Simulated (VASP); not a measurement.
# SnS: a GW gap and what it depends on

How far does the GW correction to the gap of SnS depend on the settings? The starting structure is a measured crystal structure from the Crystallography Open Database. Cell and atoms stay as given.

Program: VASP 6.6.1. Level of theory: GW on LDA orbitals, with plane waves and PAW data sets made for GW. Results are calculated unless marked as measured.

## 1. Starting point

It takes space group Fm-3m (No. 225, cubic). The conventional cell has a = 5.800 Å, b = 5.800 Å, c = 5.800 Å, α = 90.00°, β = 90.00°, γ = 90.00°. Sn has 6 S at 2.90 Å nearest. S has 6 Sn at 2.90 Å nearest. Farther neighbours and most contacts between anions are not listed.

## 2. G0W0 (response cutoff 100 eV, 3×3×3 mesh)

It reads the orbitals and their derivatives (WAVECAR and WAVEDER) of a run with the empty bands, which follows a ground-state run; neither is shown.

File INCAR:

```
SYSTEM = SnS
PREC = Accurate
ENCUT = 300
ISMEAR = 0
SIGMA = 0.01
LREAL = .FALSE.
GGA = CA
NBANDS = 112
ALGO = EVGW0
NELMGW = 1
ENCUTGW = 100
NOMEGA = 40
PRECFOCK = Fast
NBANDSGW = 20
LWAVE = .FALSE.
LCHARG = .FALSE.
```

File POSCAR:

```
SnS
1.0
    0.0000000000      2.9000000000      2.9000000000
    2.9000000000      0.0000000000      2.9000000000
    2.9000000000      2.9000000000      0.0000000000
Sn S
1 1
Direct
    0.5000000000      0.5000000000      0.5000000000
    0.0000000000      0.0000000000      0.0000000000
```

File KPOINTS:

```
Automatic mesh
0
Gamma
3 3 3
0 0 0
```

The projector-augmented-wave data sets are Sn_d_GW and S_GW (LDA family, release 64).

The run is started by

```bash
$ mpirun -np 4 vasp_std
```

Output:

```text
[banner, memory and clock lines left out]
running    4 mpi-ranks, on    1 nodes
 distrk:  each k-point on    4 cores,    1 groups
 distr:  one band on    1 cores,    4 groups

 POSCAR found type information on POSCAR SnS
 POSCAR found :  2 types and       2 ions
|                                                                             |
|           W    W    AA    RRRRR   N    N  II  N    N   GGGG   !!!           |
|           W    W   A  A   R    R  NN   N  II  NN   N  G    G  !!!           |
|           W    W  A    A  R    R  N N  N  II  N N  N  G       !!!           |
|           W WW W  AAAAAA  RRRRR   N  N N  II  N  N N  G  GGG   !            |
|           WW  WW  A    A  R   R   N   NN  II  N   NN  G    G                |
|           W    W  A    A  R    R  N    N  II  N    N   GGGG   !!!           |
|                                                                             |
|     The default for ENCUTGWSOFT is different in this version of VASP.       |
|     please manually set ENCUTGWSOFT =100 in the INCAR file.                 |
|                                                                             |

 LDA part: xc-table for (Slater(with rela. corr.)+CA(PZ))
 , standard interpolation
 found WAVECAR, reading the header
 POSCAR, INCAR and KPOINTS ok, starting setup
 FFT: planning ... GRIDC
 FFT: planning ... GRID_SOFT
 FFT: planning ... GRID
 reading WAVECAR
 the WAVECAR file was read successfully
 initial charge from wavefunction
 available memory per node:    191.24 GB, setting MAXMEM to    195829

 The Fermi energy was updated, please check that it is located mid-gap
 values below the HOMO (VB) or above the LUMO (CB) will cause erroneous energies
 E-fermi :   5.4091

 calculate exact exchange contribution
 the WAVEDER file was read successfully
energies w=
    0.000    0.000    0.874    0.000    1.742    0.000    2.601    0.000
    3.446    0.000    4.276    0.000    5.088    0.000    5.881    0.000
    6.658    0.000    7.419    0.000    8.166    0.000    8.903    0.000
    9.632    0.000   10.357    0.000   11.082    0.000   11.812    0.000
   12.550    0.000   13.303    0.000   14.077    0.000   14.877    0.000
   15.712    0.000   16.590    0.000   17.522    0.000   18.521    0.000
   19.602    0.000   20.784    0.000   22.092    0.000   23.558    0.000
   25.223    0.000   27.142    0.000   29.392    0.000   32.082    0.000
   35.367    0.000   39.484    0.000   44.811    0.000   51.981    0.000
   62.150    0.000   77.669    0.000  104.174    0.000  159.403    0.000
 responsefunction array rank=     116
 LDA part: xc-table for (Slater(with rela. corr.)+CA(PZ))
 , standard interpolation

 min. memory requirement per mpi rank     68.7 MB, per node    274.7 MB

 allocating  10 responsefunctions rank=   116
 shmem allocating  40 responsefunctions rank=   116
 response function shared by NCSHMEM nodes    1
 Doing           10  frequencies on each core in blocks of           40
NQ=   1    0.0000    0.0000    0.0000,
|.........|.........|.........|.........|.........|.........|.........|.........
 performed         73000 updates of chi_q(r,r)
 total number of BLAS operations          7.46 Gflops
NQ=   2    0.3333    0.0000    0.0000,
|.........|.........|.........|.........|.........|.........|.........|.........
 performed        231000 updates of chi_q(r,r)
 total number of BLAS operations         23.04 Gflops
NQ=   3    0.3333    0.3333    0.0000,
|.........|.........|.........|.........|.........|.........|.........|.........
 performed        371000 updates of chi_q(r,r)
 total number of BLAS operations         37.36 Gflops
NQ=   4   -0.3333    0.3333    0.0000,
|.........|.........|.........|.........|.........|.........|.........|.........
 performed        538000 updates of chi_q(r,r)
 total number of BLAS operations         52.95 Gflops
 resolving degeneracies of screened two electron integrals

 calculate QP shifts <psi_nk| G(iteration)W_0 |psi_nk>: iteration 1
 entering main loop
```

The job ended after 30 s (4 MPI ranks of AMD EPYC 7R43, shared host; peak memory 0.42 GiB; 1.8 min of CPU time).

Lines that name or quote the potential files are left out of all logs, and their timing lines are given in words.

From OUTCAR (step 2):

```text
ion  position               nearest neighbor table
   1  0.500  0.500  0.500-
   2  0.000  0.000  0.000-

  LATTYP: Found a face centered cubic cell.
 ALAT       =     5.8000000000

 Subroutine GETGRP returns: Found 48 space group operations
 (whereof 48 operations were pure point group operations)

The static configuration has the point symmetry O_h .

 Found      4 irreducible k-points:

   k-points           NKPTS =      4   k-points in BZ     NKDIM =     27   number of bands    NBANDS=    112

   dimension x,y,z NGX =    24 NGY =   24 NGZ =   24
   dimension x,y,z NGXF=    48 NGYF=   48 NGZF=   48

   ENCUT  =  300.0 eV  22.05 Ry    4.70 a.u.   5.79  5.79  5.79*2*pi/ulx,y,z

   NELECT =      20.0000    total number of electrons

  energy-cutoff  :      300.00
  volume of cell :       48.78
      direct lattice vectors                 reciprocal lattice vectors
     0.000000000  2.900000000  2.900000000    -0.172413793  0.172413793  0.172413793
     2.900000000  0.000000000  2.900000000     0.172413793 -0.172413793  0.172413793
     2.900000000  2.900000000  0.000000000     0.172413793  0.172413793 -0.172413793

 k-points in reciprocal lattice and weights: Automatic mesh
   0.00000000  0.00000000  0.00000000       0.037
   0.33333333  0.00000000  0.00000000       0.296
   0.33333333  0.33333333  0.00000000       0.222
  -0.33333333  0.33333333  0.00000000       0.444

 E-fermi :   5.4091

 QP shifts <psi_nk| G(iteration)W_0 |psi_nk>: iteration 1
 for sc-GW calculations column KS-energies equals QP-energies in previous step
 and V_xc(KS)=  KS-energies - (<T + V_ion + V_H > + <T+V_H+V_ion>^1  + <V_x>^1)
 k-point   1 :       0.0000    0.0000    0.0000
  band No.  KS-energies  QP-energies   sigma(KS)   V_xc(KS)     V^pw_x(r,r')   Z            occupation Imag(sigma)
    ...
      7       0.1033      -0.0206     -12.7996     -12.6301     -15.1843       0.7311       2.0000       0.3744
      8       2.4377       2.1964     -13.1193     -12.7784     -15.5394       0.7080       2.0000       0.1798
      9       2.4377       2.1964     -13.1193     -12.7784     -15.5394       0.7080       2.0000       0.1798
     10       2.4377       2.1964     -13.1193     -12.7784     -15.5394       0.7080       2.0000       0.1798
     11       9.7209      10.2873     -10.6341     -11.4223      -5.5336       0.7186       0.0000      -0.3094
     12       9.7209      10.2873     -10.6341     -11.4223      -5.5336       0.7186       0.0000      -0.3094
     13       9.7209      10.2873     -10.6341     -11.4223      -5.5336       0.7186       0.0000      -0.3094
     14      10.9515      11.3400      -9.0319      -9.5495      -4.3925       0.7505       0.0000      -0.2310
    ...

 k-point   2 :       0.3333    0.0000    0.0000
  band No.  KS-energies  QP-energies   sigma(KS)   V_xc(KS)     V^pw_x(r,r')   Z            occupation Imag(sigma)
    ...
      7      -2.5655      -2.7858     -11.9796     -11.6604     -15.8856       0.6899       2.0000       0.6239
      8       2.5840       2.3168     -13.1948     -12.8205     -15.4907       0.7140       2.0000       0.1629
      9       2.5840       2.3168     -13.1948     -12.8205     -15.4907       0.7140       2.0000       0.1629
     10       4.3556       4.2637     -12.0766     -11.9544     -12.5246       0.7517       2.0000       0.0931
     11       6.4626       6.9332     -10.9022     -11.5361      -7.4491       0.7424       0.0000      -0.1030
     12       6.9661       7.4736     -10.0881     -10.7691      -6.2247       0.7452       0.0000      -0.1266
     13       6.9661       7.4736     -10.0881     -10.7691      -6.2247       0.7452       0.0000      -0.1266
     14      11.9200      12.2697      -8.7654      -9.2348      -3.7815       0.7450       0.0000      -0.3016
    ...

 k-point   3 :       0.3333    0.3333    0.0000
  band No.  KS-energies  QP-energies   sigma(KS)   V_xc(KS)     V^pw_x(r,r')   Z            occupation Imag(sigma)
    ...
      7      -1.6887      -1.9182     -12.1593     -11.8339     -15.5457       0.7052       2.0000       0.5287
      8       1.3486       1.0772     -12.4251     -12.0401     -15.1329       0.7050       2.0000       0.2361
      9       1.3486       1.0772     -12.4251     -12.0401     -15.1329       0.7050       2.0000       0.2361
     10       1.6157       1.3844     -11.8431     -11.5259     -13.4462       0.7291       2.0000       0.1835
     11       8.4209       8.7033      -8.3715      -8.7443      -4.2162       0.7578       0.0000      -0.1581
     12       8.4832       9.0616     -11.5305     -12.3295      -7.5711       0.7239       0.0000      -0.1579
     13       9.8676      10.4469     -11.0637     -11.8710      -6.1076       0.7175       0.0000      -0.3102
     14       9.8676      10.4469     -11.0637     -11.8710      -6.1076       0.7175       0.0000      -0.3102
    ...

 k-point   4 :      -0.3333    0.3333    0.0000
  band No.  KS-energies  QP-energies   sigma(KS)   V_xc(KS)     V^pw_x(r,r')   Z            occupation Imag(sigma)
    ...
      7      -2.4942      -2.7503     -11.7618     -11.3970     -15.3578       0.7020       2.0000       0.6082
      8      -0.1132      -0.4044     -11.5577     -11.1417     -14.7255       0.7000       2.0000       0.3642
      9       1.8477       1.5616     -12.6275     -12.2256     -15.0115       0.7118       2.0000       0.1831
     10       3.0290       2.8555     -12.0525     -11.8188     -13.0605       0.7427       2.0000       0.1275
     11       7.4567       7.9646     -11.0402     -11.7322      -7.3509       0.7339       0.0000      -0.1287
     12       7.8986       8.4652     -10.8314     -11.6046      -6.8562       0.7328       0.0000      -0.1457
     13       9.5356      10.0745     -11.1564     -11.9080      -6.5309       0.7170       0.0000      -0.2529
     14      11.6254      12.0350      -9.0534      -9.6010      -4.1173       0.7480       0.0000      -0.2972
    ...
```

G0W0 (response cutoff 100 eV, 3×3×3 mesh): the quasiparticle gap on this mesh is 2.670 eV, +0.562 eV from the LDA gap on the same points, with 112 bands.

## 3. G0W0 (response cutoff 160 eV, 3×3×3 mesh)

It reads the orbitals and their derivatives (WAVECAR and WAVEDER) of a run with the empty bands, which follows a ground-state run; neither is shown.

INCAR: that of step 2 with these lines changed.

```diff
@@ -7,6 +7,6 @@
 GGA = CA
-NBANDS = 112
+NBANDS = 228
 ALGO = EVGW0
 NELMGW = 1
-ENCUTGW = 100
+ENCUTGW = 160
 NOMEGA = 40
```

POSCAR is that of step 2.

KPOINTS is that of step 2.

The run is started by

```bash
$ mpirun -np 4 vasp_std
```

Output:

```text
[banner, memory and clock lines left out]
running    4 mpi-ranks, on    1 nodes
[...]
|                                                                             |
|           W    W    AA    RRRRR   N    N  II  N    N   GGGG   !!!           |
|           W    W   A  A   R    R  NN   N  II  NN   N  G    G  !!!           |
|           W    W  A    A  R    R  N N  N  II  N N  N  G       !!!           |
|           W WW W  AAAAAA  RRRRR   N  N N  II  N  N N  G  GGG   !            |
|           WW  WW  A    A  R   R   N   NN  II  N   NN  G    G                |
|           W    W  A    A  R    R  N    N  II  N    N   GGGG   !!!           |
|                                                                             |
|     The default for ENCUTGWSOFT is different in this version of VASP.       |
|     please manually set ENCUTGWSOFT =160 in the INCAR file.                 |
|                                                                             |

 LDA part: xc-table for (Slater(with rela. corr.)+CA(PZ))
[...]
min. memory requirement per mpi rank    113.0 MB, per node    452.0 MB

 allocating  10 responsefunctions rank=   232
 shmem allocating  40 responsefunctions rank=   232
 response function shared by NCSHMEM nodes    1
 Doing           10  frequencies on each core in blocks of           40
NQ=   1    0.0000    0.0000    0.0000,
|.........|.........|.........|.........|.........|.........|.........|.........
 performed        154000 updates of chi_q(r,r)
 total number of BLAS operations         64.69 Gflops
NQ=   2    0.3333    0.0000    0.0000,
|.........|.........|.........|.........|.........|.........|.........|.........
 performed        481000 updates of chi_q(r,r)
 total number of BLAS operations        194.97 Gflops
NQ=   3    0.3333    0.3333    0.0000,
|.........|.........|.........|.........|.........|.........|.........|.........
 performed        772000 updates of chi_q(r,r)
 total number of BLAS operations        305.61 Gflops
NQ=   4   -0.3333    0.3333    0.0000,
|.........|.........|.........|.........|.........|.........|.........|.........
 performed       1117000 updates of chi_q(r,r)
 total number of BLAS operations        441.92 Gflops
 resolving degeneracies of screened two electron integrals

 calculate QP shifts <psi_nk| G(iteration)W_0 |psi_nk>: iteration 1
 entering main loop
[key lines of the parts left out:]
E-fermi :   5.4091
```

The job ended after 55 s (4 MPI ranks; peak memory 0.6 GiB; 3.4 min of CPU time).

Parts of OUTCAR (step 3):

```text
 QP shifts <psi_nk| G(iteration)W_0 |psi_nk>: iteration 1
 for sc-GW calculations column KS-energies equals QP-energies in previous step
 and V_xc(KS)=  KS-energies - (<T + V_ion + V_H > + <T+V_H+V_ion>^1  + <V_x>^1)
 k-point   1 :       0.0000    0.0000    0.0000
  band No.  KS-energies  QP-energies   sigma(KS)   V_xc(KS)     V^pw_x(r,r')   Z            occupation Imag(sigma)
    ...
      7       0.1033      -0.2108     -13.0599     -12.6301     -15.1843       0.7309       2.0000       0.3465
      8       2.4377       2.0038     -13.3925     -12.7784     -15.5394       0.7066       2.0000       0.1671
      9       2.4377       2.0038     -13.3925     -12.7784     -15.5394       0.7066       2.0000       0.1671
     10       2.4377       2.0038     -13.3925     -12.7784     -15.5394       0.7066       2.0000       0.1671
     11       9.7209      10.1176     -10.8680     -11.4223      -5.5336       0.7156       0.0000      -0.3018
     12       9.7209      10.1176     -10.8680     -11.4223      -5.5336       0.7156       0.0000      -0.3018
     13       9.7209      10.1176     -10.8680     -11.4223      -5.5336       0.7156       0.0000      -0.3018
     14      10.9515      11.2424      -9.1615      -9.5495      -4.3925       0.7496       0.0000      -0.2234
    ...

[... 1 part as in an earlier step ...]

[... 2 further parts left out ...]
[key lines of the parts left out:]
E-fermi :   5.4091
```

G0W0 (response cutoff 160 eV, 3×3×3 mesh): the quasiparticle gap on this mesh is 2.682 eV, +0.575 eV from the LDA gap on the same points, with 228 bands.

## 4. G0W0 (response cutoff 240 eV, 3×3×3 mesh)

It reads the orbitals and their derivatives (WAVECAR and WAVEDER) of a run with the empty bands, which follows a ground-state run; neither is shown.

INCAR: that of step 3 with these lines changed.

```diff
@@ -7,6 +7,6 @@
 GGA = CA
-NBANDS = 228
+NBANDS = 412
 ALGO = EVGW0
 NELMGW = 1
-ENCUTGW = 160
+ENCUTGW = 240
 NOMEGA = 40
```

POSCAR is that of step 3.

KPOINTS is that of step 3.

The run is started by

```bash
$ mpirun -np 4 vasp_std
```

Output:

```text
[banner, memory and clock lines left out]
running    4 mpi-ranks, on    1 nodes
[...]
|                                                                             |
|           W    W    AA    RRRRR   N    N  II  N    N   GGGG   !!!           |
|           W    W   A  A   R    R  NN   N  II  NN   N  G    G  !!!           |
|           W    W  A    A  R    R  N N  N  II  N N  N  G       !!!           |
|           W WW W  AAAAAA  RRRRR   N  N N  II  N  N N  G  GGG   !            |
|           WW  WW  A    A  R   R   N   NN  II  N   NN  G    G                |
|           W    W  A    A  R    R  N    N  II  N    N   GGGG   !!!           |
|                                                                             |
|     The default for ENCUTGWSOFT is different in this version of VASP.       |
|     please manually set ENCUTGWSOFT =240 in the INCAR file.                 |
|                                                                             |

 LDA part: xc-table for (Slater(with rela. corr.)+CA(PZ))
[...]
min. memory requirement per mpi rank    228.1 MB, per node    912.4 MB

 allocating  10 responsefunctions rank=   420
 shmem allocating  40 responsefunctions rank=   420
 response function shared by NCSHMEM nodes    1
 Doing           10  frequencies on each core in blocks of           40
NQ=   1    0.0000    0.0000    0.0000,
|.........|.........|.........|.........|.........|.........|.........|.........
 performed        283000 updates of chi_q(r,r)
 total number of BLAS operations        382.44 Gflops
NQ=   2    0.3333    0.0000    0.0000,
|.........|.........|.........|.........|.........|.........|.........|.........
 performed        879000 updates of chi_q(r,r)
 total number of BLAS operations       1219.68 Gflops
NQ=   3    0.3333    0.3333    0.0000,
|.........|.........|.........|.........|.........|.........|.........|.........
 performed       1409000 updates of chi_q(r,r)
 total number of BLAS operations       1964.34 Gflops
NQ=   4   -0.3333    0.3333    0.0000,
|.........|.........|.........|.........|.........|.........|.........|.........
 performed       2038000 updates of chi_q(r,r)
 total number of BLAS operations       2781.69 Gflops
 resolving degeneracies of screened two electron integrals

 calculate QP shifts <psi_nk| G(iteration)W_0 |psi_nk>: iteration 1
 entering main loop
[key lines of the parts left out:]
E-fermi :   5.4091
```

Run time: 92 s. Hardware: 4 MPI ranks; peak memory 1.1 GiB; 6.1 min of CPU time.

OUTCAR, selected parts (step 4):

```text
 QP shifts <psi_nk| G(iteration)W_0 |psi_nk>: iteration 1
 for sc-GW calculations column KS-energies equals QP-energies in previous step
 and V_xc(KS)=  KS-energies - (<T + V_ion + V_H > + <T+V_H+V_ion>^1  + <V_x>^1)
 k-point   1 :       0.0000    0.0000    0.0000
  band No.  KS-energies  QP-energies   sigma(KS)   V_xc(KS)     V^pw_x(r,r')   Z            occupation Imag(sigma)
    ...
      7       0.1033      -0.3072     -13.1932     -12.6301     -15.1843       0.7292       2.0000       0.3243
      8       2.4377       1.8980     -13.5432     -12.7784     -15.5394       0.7057       2.0000       0.1286
      9       2.4377       1.8980     -13.5432     -12.7784     -15.5394       0.7057       2.0000       0.1286
     10       2.4377       1.8980     -13.5432     -12.7784     -15.5394       0.7057       2.0000       0.1286
     11       9.7209      10.0340     -10.9855     -11.4223      -5.5336       0.7167       0.0000      -0.3101
     12       9.7209      10.0340     -10.9855     -11.4223      -5.5336       0.7167       0.0000      -0.3101
     13       9.7209      10.0340     -10.9855     -11.4223      -5.5336       0.7167       0.0000      -0.3101
     14      10.9515      11.1946      -9.2254      -9.5495      -4.3925       0.7499       0.0000      -0.2489
    ...

[... 1 part as in an earlier step ...]

[... 2 further parts left out ...]
[key lines of the parts left out:]
E-fermi :   5.4091
```

G0W0 (response cutoff 240 eV, 3×3×3 mesh): the quasiparticle gap on this mesh is 2.690 eV, +0.583 eV from the LDA gap on the same points, with 412 bands.

[end of part 1 of 2]

[Lines on the potential files, build, host, timing and source positions are cut from VASP's logs without a mark.]

[Logs are printed without paths, hosts, clocks, repeated set-up lines and the standing remarks that a program may print on its own settings, such as how far it seeks lower states.]

[Hosts, paths, dates, database ids (printed as entryN), source tags and the programs' standing remarks are cut or masked in the printed files.]
